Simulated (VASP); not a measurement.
# CaC2 (R-3m) in VASP: a series of runs

CaC2 is run at these levels: r2SCAN; tasks: relaxation of cell and atoms.

Program: VASP 6.6.1. These are calculated values, not measurements. Logs are shortened: lines on timing, memory, paths and dates and some standing lists are left out, and cuts for length are marked.

## (1) The cell of the first run

The structure is trigonal, space group R-3m (No. 166). Conventional cell: a = 3.889 Å, b = 3.889 Å, c = 11.862 Å, α = 90.00°, β = 90.00°, γ = 120.00°. Within 3.5 Å of Ca (site symmetry -3m) lie 12 C at 2.62 to 3.44 Å. Within 1.7 Å of C (site symmetry 3m) lie 1 C at 1.26 Å.

## (2) Relaxation of cell and atoms, r2SCAN

POSCAR reads:

```
CaC2
1.0
    1.9443979843      1.1225986996      3.9538747767
   -1.9443979843      1.1225986996      3.9538747767
    0.0000000000     -2.2451973993      3.9538747767
Ca C
1 2
Direct
    0.0000000000      0.0000000000      0.0000000000
    0.5529150000      0.5529150000      0.5529150000
    0.4470850000      0.4470850000      0.4470850000
```

INCAR.step1 reads:

```
SYSTEM = CaC2
PREC = Accurate
ENCUT = 600
ISMEAR = 0
SIGMA = 0.1
LREAL = .False.
LASPH = .True.
NELM = 100
GGA = PE
ALGO = Normal
EDIFF = 1E-4
LWAVE = .True.
LCHARG = .False.
```

INCAR.step2 reads:

```
SYSTEM = CaC2
PREC = Accurate
ENCUT = 600
EDIFF = 1E-7
ISMEAR = 0
SIGMA = 0.1
LREAL = .False.
LASPH = .True.
NELM = 100
ALGO = Normal
ISIF = 3
LWAVE = .False.
LCHARG = .False.
METAGGA = R2SCAN
LMIXTAU = .True.
IBRION = 2
NSW = 100
EDIFFG = -0.05
ISTART = 1
```

KPOINTS reads:

```
regular mesh
0
Gamma
  6 6 6
  0 0 0
```

Potentials or basis: VASP PAW PBE potentials, release 64 (Ca_sv, C).

Launch:

```console
$ cat potpaw_PBE.64/Ca_sv/POTCAR potpaw_PBE.64/C/POTCAR > POTCAR
$ cp INCAR.step1 INCAR
$ mpirun -np 1 vasp_std > vasp.out
$ cp INCAR.step2 INCAR
$ mpirun -np 1 vasp_std > vasp.out
```

OUTCAR:

```text
SYSTEM = CaC2
   PREC = Accurate
   ENCUT = 600
   EDIFF = 1E-7
   ISMEAR = 0
   LREAL = .False.
   LASPH = .True.
   NELM = 100
   ISIF = 3
   METAGGA = R2SCAN
   IBRION = 2
   NSW = 100
   EDIFFG = -0.05
   ISTART = 1

 ion  position               nearest neighbor table
   1  0.000  0.000  0.000-   2 2.62   3 2.62   2 2.62   2 2.62   3 2.62   3 2.62
   2  0.553  0.553  0.553-   3 1.26   1 2.62   1 2.62   1 2.62
   3  0.447  0.447  0.447-   2 1.26   1 2.62   1 2.62   1 2.62

  LATTYP: Found a trigonal (rhomboedric) cell.
 ALAT       =     4.5468711343
 COS(alpha) =     0.6342578374

  Lattice vectors:

 A1 = (   1.9443979843,   1.1225986996,   3.9538747767)
 A2 = (  -1.9443979843,   1.1225986996,   3.9538747767)
 A3 = (   0.0000000000,  -2.2451973993,   3.9538747767)

Analysis of symmetry for initial positions (statically):
=====================================================================
 Subroutine PRICEL returns:
 Original cell was already a primitive cell.

 Routine SETGRP: Setting up the symmetry group for a
 trigonal (rhombohedral) supercell.

 Subroutine GETGRP returns: Found 12 space group operations
 (whereof 12 operations were pure point group operations)
 out of a pool of 12 trial point group operations.

The static configuration has the point symmetry D_3d.

Analysis of symmetry for dynamics (positions and initial velocities):
=====================================================================
 Subroutine PRICEL returns:
 Original cell was already a primitive cell.

 Routine SETGRP: Setting up the symmetry group for a
 trigonal (rhombohedral) supercell.

 Subroutine GETGRP returns: Found 12 space group operations
 (whereof 12 operations were pure point group operations)
 out of a pool of 12 trial point group operations.

The dynamic configuration has the point symmetry D_3d.

 Subroutine INISYM returns: Found 12 space group operations
 (whereof 12 operations are pure point group operations),
 and found     1 'primitive' translations

----------------------------------------------------------------------------------------

                                     Primitive cell

  volume of cell :      51.7826

  direct lattice vectors                    reciprocal lattice vectors
     1.944397984  1.122598700  3.953874777     0.257149001  0.148465045  0.084305486
    -1.944397984  1.122598700  3.953874777    -0.257149001  0.148465045  0.084305486
     0.000000000 -2.245197399  3.953874777     0.000000000 -0.296930090  0.084305486

  length of vectors
     4.546871134  4.546871134  4.546871134     0.308666314  0.308666314  0.308666314

  position of ions in fractional coordinates (direct lattice)
     0.000000000  0.000000000  0.000000000
     0.552915000  0.552915000  0.552915000
     0.447085000  0.447085000  0.447085000

  ion indices of the primitive-cell ions
   primitive index   ion index
                 1           1
                 2           2
                 3           3

----------------------------------------------------------------------------------------

 KPOINTS: regular mesh

Automatic generation of k-mesh.
 Grid dimensions read from file:
 generate k-points for:    6    6    6

 Generating k-lattice:

  Cartesian coordinates                     Fractional coordinates (reciprocal lattice)
     0.042858167  0.024744174  0.014050914     0.166666667  0.000000000 -0.000000000
    -0.042858167  0.024744174  0.014050914     0.000000000  0.166666667 -0.000000000
     0.000000000 -0.049488348  0.014050914    -0.000000000 -0.000000000  0.166666667

  Length of vectors
     0.051444386  0.051444386  0.051444386

  Shift w.r.t. Gamma in fractional coordinates (k-lattice)
     0.000000000  0.000000000  0.000000000

 Subroutine IBZKPT returns following result:
 ===========================================

 Found     32 irreducible k-points:

 Following reciprocal coordinates:
            Coordinates               Weight
  0.000000  0.000000  0.000000      1.000000
  0.166667  0.000000  0.000000      6.000000
  0.333333  0.000000  0.000000      6.000000
  0.500000 -0.000000  0.000000      3.000000
  0.166667  0.166667  0.000000      6.000000
  0.333333  0.166667  0.000000     12.000000
[... 16 lines left out ...]
  0.500000  0.500000  0.166667      6.000000
 -0.333333  0.500000  0.166667     12.000000
 [... further k-points ...]
   k-points           NKPTS =     32   k-points in BZ     NKDIM =     32   number of bands    NBANDS=     13
   number of dos      NEDOS =    301   number of ions     NIONS =      3
   total plane-waves  NPLWV =  46656
   dimension x,y,z NGX =    36 NGY =   36 NGZ =   36
   dimension x,y,z NGXF=    72 NGYF=   72 NGZF=   72
   ions per type =               1   2
   NGX,Y,Z   is equivalent  to a cutoff of  13.16, 13.16, 13.16 a.u.
   NGXF,Y,Z  is equivalent  to a cutoff of  26.33, 26.33, 26.33 a.u.
 SYSTEM =  CaC2
   PREC   = accura    normal or accurate (medium, high low for compatibility)
   ISTART =      1    job   : 0-new  1-cont  2-samecut
   ICHARG =      0    charge: 1-file 2-atom 10-const
   ISPIN  =      1    spin polarized calculation?
   LNONCOLLINEAR =      F non collinear calculations
   LSORBIT =      F    spin-orbit coupling
   LASPH  =      T    aspherical Exc in radial PAW
   ENCUT  =  600.0 eV  44.10 Ry    6.64 a.u.   9.08  9.08  9.08*2*pi/ulx,y,z
   NELM   =    100;   NELMIN=  2; NELMDL=  0     # of ELM steps
   EDIFF  = 0.1E-06   stopping-criterion for ELM
   LREAL  =      F    real-space projection
   EDIFFG = -.5E-01   stopping-criterion for IOM
   NSW    =    100    number of steps for IOM
   IBRION =      2    ionic relax: 0-MD 1-quasi-New 2-CG
   NFREE  =      1    steps in history (QN), initial steepest desc. (CG)
   ISIF   =      3    stress and relaxation
   ISYM   =      2    0-nonsym 1-usesym 2-fastsym
   POTIM  = 0.5000    time-step for ionic-motion
   TEBEG  =    0.0;   TEEND  =   0.0 temperature during run
   PSTRESS=    0.0 pullay stress
   NELECT =      18.0000    total number of electrons
   NUPDOWN=      -1.0000    fix difference up-down
   EMIN   =  10.00;   EMAX   =-10.00  energy-range for DOS
   EFERMI =   0.00;   METHOD = LEGACY
   ISMEAR =     0;   SIGMA  =   0.10  broadening in eV -4-tet -1-fermi 0-gaus
   EFERMI_NEDOS =   21; number of points for ismear=-14 and -15
   IALGO  =     38    algorithm
   IMIX   =      4    mixing-type and parameters
     AMIX     =   0.40;   BMIX     =  1.00
     AMIX_MAG =   1.60;   BMIX_MAG =  1.00
  volume/ion in A,a.u.               =      17.26       116.48
  Fermi-wavevector in a.u.,A,eV,Ry     =   1.151077  2.175220 18.027424  1.324978
  Thomas-Fermi vector in A             =   2.287737
   LORBIT       =      0    0 simple, 1 ext, 2 COOP (PROOUT), +10 PAW based schemes
   METAGGA = R2SCAN    functional components
   LHFCALC =     F    Hartree Fock is set to
   AEXX    =    0.0000 exact exchange contribution
   IVDW    =     0    specifies the selected vdW correction
   LEPSILON=     F    determine dielectric tensor
   LRPA    =     F    only Hartree local field effects (RPA)
 conjugate gradient relaxation of ions
 non-spin polarized calculation
 Gauss-broadening in eV      SIGMA  =   0.10
  energy-cutoff  :      600.00
  volume of cell :       51.78
 maximum number of plane-waves:      1756
   NGX = 19   NGY = 19   NGZ = 19

--------------------------------------- Ionic step        1  -------------------------------------------

 number of electron      18.0000001 magnetization

 Free energy of the ion-electron system (eV)
  ---------------------------------------------------
  ext. energy  EPLUGINS =         0.00000000
  ---------------------------------------------------
  free energy    TOTEN  =       -27.18197152 eV

  energy without entropy =      -27.18197152  energy(sigma->0) =      -27.18197152

------------------------ aborting loop because EDIFF is reached ----------------------------------------

  FORCE on cell =-STRESS in cart. coord.  units (eV):
  Direction    XX          YY          ZZ          XY          YZ          ZX
  --------------------------------------------------------------------------------------
  -------------------------------------------------------------------------------------
  Total       -0.2672398     -0.2672398     -0.9847780      0.0000000      0.0000000     -0.0000000
  in kB       -8.2685208     -8.2685208    -30.4694824      0.0000000      0.0000000     -0.0000000
  external PRESSURE =     -15.6688413 kB  Pullay stress =       0.0000000 kB
[... 133 lines left out ...]
  energy  without entropy=      -27.1845967447  energy(sigma->0) =      -27.18459674

--------------------------------------- Ionic step        5  -------------------------------------------

 number of electron      18.0000001 magnetization

 Free energy of the ion-electron system (eV)
  ---------------------------------------------------
  ext. energy  EPLUGINS =         0.00000000
  ---------------------------------------------------
  free energy    TOTEN  =       -27.18633464 eV

  energy without entropy =      -27.18633464  energy(sigma->0) =      -27.18633464

 E-fermi :   1.3068     XC(G=0):  -9.5682

 val. band max:        0.8079564674   @ k =   0.5000   0.5000   0.5000
 cond. band min:       3.9220308989   @ k =   0.5000   0.5000   0.0000
 fundamental gap:      3.1140744315
 Fermi energy:         1.3068121695

 k-point     1 :       0.0000    0.0000    0.0000
  band No.  band energies     occupation
      1     -39.7868      2.00000
      2     -19.9757      2.00000
      3     -19.8371      2.00000
      4     -19.8371      2.00000
      5     -12.5167      2.00000
      6      -2.2935      2.00000
      7      -1.9632      2.00000
      8       0.0671      2.00000
      9       0.0671      2.00000
     10       4.3941      0.00000
     11       4.3941      0.00000
     12       5.6911      0.00000
     13       7.0090      0.00000
[... 353 lines left out ...]
 k-point    24 :      -0.3333    0.5000    0.1667
  band No.  band energies     occupation
      1     -39.7733      2.00000
      2     -19.9771      2.00000
      3     -19.9725      2.00000
      4     -19.8980      2.00000
      5     -12.1932      2.00000
      6      -3.2847      2.00000
      7      -1.3883      2.00000
      8      -0.8503      2.00000
      9      -0.1424      2.00000
     10       4.4414      0.00000
     11       5.5847      0.00000
     12       6.9163      0.00000
     13       7.8212      0.00000

 [... further k-points ...]

------------------------ aborting loop because EDIFF is reached ----------------------------------------

  FORCE on cell =-STRESS in cart. coord.  units (eV):
  Direction    XX          YY          ZZ          XY          YZ          ZX
  --------------------------------------------------------------------------------------
  -------------------------------------------------------------------------------------
  Total       -0.0665798     -0.0665798     -0.0619288     -0.0000000      0.0000000      0.0000000
  in kB       -2.0875322     -2.0875322     -1.9417059     -0.0000000      0.0000000      0.0000000
  external PRESSURE =      -2.0389234 kB  Pullay stress =       0.0000000 kB
[... 18 lines left out ...]
  FREE ENERGIE OF THE ION-ELECTRON SYSTEM (eV)
  ---------------------------------------------------
  free  energy   TOTEN  =       -27.1863346363 eV

  energy  without entropy=      -27.1863346363  energy(sigma->0) =      -27.18633464

 reached required accuracy - stopping structural energy minimisation
```

Run time: 5.2 min. Hardware: 1 thread of Intel Xeon Platinum 8488C (Sapphire Rapids), shared host; peak memory 0.23 GiB.

Results:

```
Free energy                           : -27.1863 eV
Relaxed volume                        : 17.03 Å³/atom
Relaxed cell                          : a = 4.526 Å, b = 4.526 Å, c = 4.526 Å, α = 50.66°, β = 50.66°, γ = 50.66°
Space group after relaxing (to 0.1 Å) : R-3m (No. 166)
Energy gained by relaxing             : 1.5 meV/atom
Ionic steps                           : 5
Pressure after relaxing               : -0.2 GPa
Largest force after relaxing          : 0.005 eV/Å
Band gap on the k mesh                : 3.11 eV (least direct gap 4.33 eV)
```

Forces on the atoms (eV/Å):
```
Ca   0.000  0.000  0.000
C    0.000  0.000  0.005
C    0.000  0.000 -0.005
```

Step by step:
```tsv
step	energy change (eV)	largest force (eV/Å)	pressure (GPa)	volume (Å³)
1	0.0000	0.5430	-1.57	51.78
2	0.1884	6.4410	7.48	50.53
3	-0.0026	0.0424	-0.77	51.64
4	-0.0026	0.0817	-0.72	51.63
5	-0.0044	0.0048	-0.20	51.10
```

Final structure:
```xyz
3
Lattice="1.9362 1.1179 3.9349 -1.9362 1.1179 3.9349 0.0000 -2.2357 3.9349" Properties=species:S:1:pos:R:3 pbc="T T T"
Ca    0.0000    2.2357    7.8698
C     0.0000    0.0000    6.5263
C     0.0000    0.0000    5.2785
```

Caveat: the PAW data sets were made with another functional, which shifts forces and pressure a little. A k mesh can miss the band edges.

(Part 1 of 2 ends here.)
